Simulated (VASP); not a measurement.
# SrMn2As2: how cutoff and mesh change the moments, part 2 of 2

How far do the magnetic moments of SrMn2As2 depend on cutoff and mesh? The starting structure is a computed structure from the Materials Project. The reference starts from antiferromagnetic moments, in one pattern that fits into this cell.

VASP 6.6.1.

Results so far: reference 3.42 μB on Mn; a 4×4×2 mesh 3.42 μB on Mn.

## (4) Run with a 12×12×6 mesh

Level of this step: PBEsol, spin-polarised from an antiferromagnetic start; plane waves and PAW (Sr_sv, As, Mn_pv) (VASP).

Against step 2 the input has a 12×12×6 mesh.

INCAR reads:

```
SYSTEM = SrMn2As2
PREC = Accurate
ENCUT = 400
EDIFF = 1E-06
NELM = 150
ISMEAR = 1
SIGMA = 0.1
LREAL = .FALSE.
ALGO = Normal
GGA = PS
NBANDS = 31
ISPIN = 2
MAGMOM = 0 0 0 4 -4
LMAXMIX = 4
LORBIT = 11
LWAVE = .FALSE.
LCHARG = .FALSE.
KPAR = 4
```

POSCAR reads:

```
SrMn2As2
1.0
    4.0763099881      0.0000000000      0.0000000000
   -2.0381549941      3.5301880034      0.0000000000
    0.0000000000      0.0000000000      7.3514670000
Sr As Mn
1 2 2
Direct
    0.0000000000      0.0000000000      0.0000000000
    0.3333333333      0.6666666667      0.2820430000
    0.6666666667      0.3333333333      0.7179570000
    0.3333333333      0.6666666667      0.6123170000
    0.6666666667      0.3333333333      0.3876830000
```

KPOINTS reads:

```
Automatic mesh
0
Gamma
12 12 6
0 0 0
```

Potentials, in the order of the species: Sr_sv, As and Mn_pv (PBE family, release 64).

On the command line:

```bash
mpirun -np 4 vasp_std
```

The program printed:

```text
[... set-up lines as in an earlier step ...]
 entering main loop
       N       E                     dE             d eps       ncg     rms          rms(c)
DAV:   1     0.382799676499E+03    0.38280E+03   -0.21452E+04 13800   0.127E+03
DAV:   2    -0.988812748976E+01   -0.39269E+03   -0.37619E+03 12888   0.373E+02
DAV:   3    -0.366219424235E+02   -0.26734E+02   -0.25902E+02 15440   0.993E+01
DAV:   4    -0.376576529833E+02   -0.10357E+01   -0.10300E+01 19542   0.168E+01
[...]
DAV:  14    -0.339433272558E+02   -0.14795E-04   -0.48326E-04 16688   0.134E-01    0.398E-02
DAV:  15    -0.339433313849E+02   -0.41291E-05   -0.33292E-05 13387   0.357E-02    0.216E-02
DAV:  16    -0.339433304634E+02    0.92144E-06   -0.75909E-06 15868   0.244E-02
   1 F= -.33943330E+02 E0= -.33943117E+02  d E =-.639854E-03  mag=     0.0000
```

Elapsed: 2 min, on 4 MPI ranks of AMD EPYC 7R43, shared host; peak memory 1.7 GiB; 8.1 min of CPU time.

Parts of OUTCAR (step 4):

```text
  Total        0.6221727      0.6221727     -2.2112255     -0.0000000      0.0000000      0.0000000
  in kB        9.4228548      9.4228548    -33.4891842     -0.0000000      0.0000000      0.0000000
  external PRESSURE =      -4.8811582 kB  Pullay stress =       0.0000000 kB

 POSITION                                       TOTAL-FORCE (eV/Angst)
 -----------------------------------------------------------------------------------
      0.00000      0.00000      0.00000         0.000000      0.000000      0.000000
     -0.00000      2.35346      2.07343         0.000000     -0.000000     -0.001584
      2.03815      1.17673      5.27804         0.000000      0.000000      0.001584
     -0.00000      2.35346      4.50143        -0.000000      0.000000     -0.346816
      2.03815      1.17673      2.85004         0.000000     -0.000000      0.346816
 -----------------------------------------------------------------------------------
    total drift:                               -0.000000      0.000000      0.000000

  FREE ENERGIE OF THE ION-ELECTRON SYSTEM (eV)
  ---------------------------------------------------
  free  energy   TOTEN  =       -33.9433304634 eV

  energy  without entropy=      -33.9426906092  energy(sigma->0) =      -33.94311718

 magnetization (x)
# of ion       s       p       d       tot
------------------------------------------
    1        0.000   0.000   0.000   0.000
    2        0.000   0.027  -0.010   0.018
    3       -0.000  -0.027   0.010  -0.018
    4        0.040   0.054   3.326   3.419
    5       -0.040  -0.054  -3.326  -3.419
--------------------------------------------------
tot          0.000   0.000   0.000   0.000

[... 1 part as in an earlier step ...]

[... 2 further parts left out ...]
[key lines of the parts left out:]
E-fermi :   5.0673
```

A 12×12×6 mesh: the moments inside the Mn spheres have a mean size of 3.42 μB, and the cell carries 0.00 μB, with no gap.

## (5) Run with a cutoff of 550 eV

Against step 2 the input has ENCUT = 550.

INCAR: that of step 4 with these lines changed.

```diff
@@ -2,3 +2,3 @@
 PREC = Accurate
-ENCUT = 400
+ENCUT = 550
 EDIFF = 1E-06
```

POSCAR is that of step 4.

KPOINTS reads:

```
Automatic mesh
0
Gamma
8 8 4
0 0 0
```

On the command line:

```bash
mpirun -np 4 vasp_std
```

The program printed:

```text
[... set-up lines as in an earlier step ...]
 entering main loop
       N       E                     dE             d eps       ncg     rms          rms(c)
DAV:   1     0.455323004998E+03    0.45532E+03   -0.25218E+04  4500   0.160E+03
DAV:   2    -0.422680567681E+01   -0.45955E+03   -0.44210E+03  4418   0.426E+02
DAV:   3    -0.364620420722E+02   -0.32235E+02   -0.31207E+02  5545   0.114E+02
DAV:   4    -0.376515498699E+02   -0.11895E+01   -0.11829E+01  6742   0.184E+01
[...]
DAV:  14    -0.339476705764E+02   -0.12591E-04   -0.46373E-04  5819   0.135E-01    0.397E-02
DAV:  15    -0.339476744484E+02   -0.38720E-05   -0.33110E-05  4754   0.379E-02    0.210E-02
DAV:  16    -0.339476735103E+02    0.93802E-06   -0.81243E-06  5642   0.248E-02
   1 F= -.33947674E+02 E0= -.33946677E+02  d E =-.298929E-02  mag=    -0.0000
```

It took 76 s on 4 MPI ranks; peak memory 1.5 GiB.

From OUTCAR (step 5):

```text
  Total        0.8448229      0.8448229     -1.9541395     -0.0000000      0.0000000      0.0000000
  in kB       12.7949098     12.7949098    -29.5955959     -0.0000000      0.0000000      0.0000000
  external PRESSURE =      -1.3352588 kB  Pullay stress =       0.0000000 kB

 POSITION                                       TOTAL-FORCE (eV/Angst)
 -----------------------------------------------------------------------------------
      0.00000      0.00000      0.00000         0.000000      0.000000      0.000000
     -0.00000      2.35346      2.07343         0.000000      0.000000      0.001290
      2.03815      1.17673      5.27804         0.000000     -0.000000     -0.001290
     -0.00000      2.35346      4.50143        -0.000000     -0.000000     -0.333182
      2.03815      1.17673      2.85004        -0.000000      0.000000      0.333182
 -----------------------------------------------------------------------------------
    total drift:                               -0.000000      0.000000      0.000000

  FREE ENERGIE OF THE ION-ELECTRON SYSTEM (eV)
  ---------------------------------------------------
  free  energy   TOTEN  =       -33.9476735103 eV

  energy  without entropy=      -33.9446842232  energy(sigma->0) =      -33.94667708

[... 2 parts as in an earlier step ...]

[... 2 further parts left out ...]
[key lines of the parts left out:]
E-fermi :   5.0832
```

A cutoff of 550 eV: the moments inside the Mn spheres have a mean size of 3.42 μB, and the cell carries 0.00 μB, with no gap.

## (6) All runs side by side

```tsv
run	mean size of the moment on Mn (μB)	cell (μB)	gap on the mesh (eV)	core minutes
reference	3.42	0.0	none	3.13
a 4×4×2 mesh	3.42	0.0	none	0.973
a 12×12×6 mesh	3.42	0.0	none	8.2
a cutoff of 550 eV	3.42	0.0	none	5.07
```

Core minutes are wall time times ranks of the run shown, on a shared host.

## (7) Summary of results

| Quantity | Value |
| --- | --- |
| mean size of the moment on Mn, reference | 3.42 μB |
| mean size of the moment on Mn, a 4×4×2 mesh | 3.42 μB |
| mean size of the moment on Mn, a 12×12×6 mesh | 3.42 μB |
| mean size of the moment on Mn, a cutoff of 550 eV | 3.42 μB |

The Mn moment is 3.42 μB in the reference and no setting moves it by more than 0.005 μB. On finer settings it changes by +0.003 μB with a 12×12×6 mesh and +0.000 μB with a cutoff of 550 eV. The functional and the magnetic order aren't tested here. Further runs on this material are not shown.

[Lines on the potential files, build, host, timing and source positions are cut from VASP's logs without a mark.]

[Logs are printed without paths, hosts, clocks, repeated set-up lines and the standing remarks that a program may print on its own settings, such as how far it seeks lower states.]

[Hosts, paths, dates, database ids (printed as entryN), source tags and the programs' standing remarks are cut or masked in the printed files.]
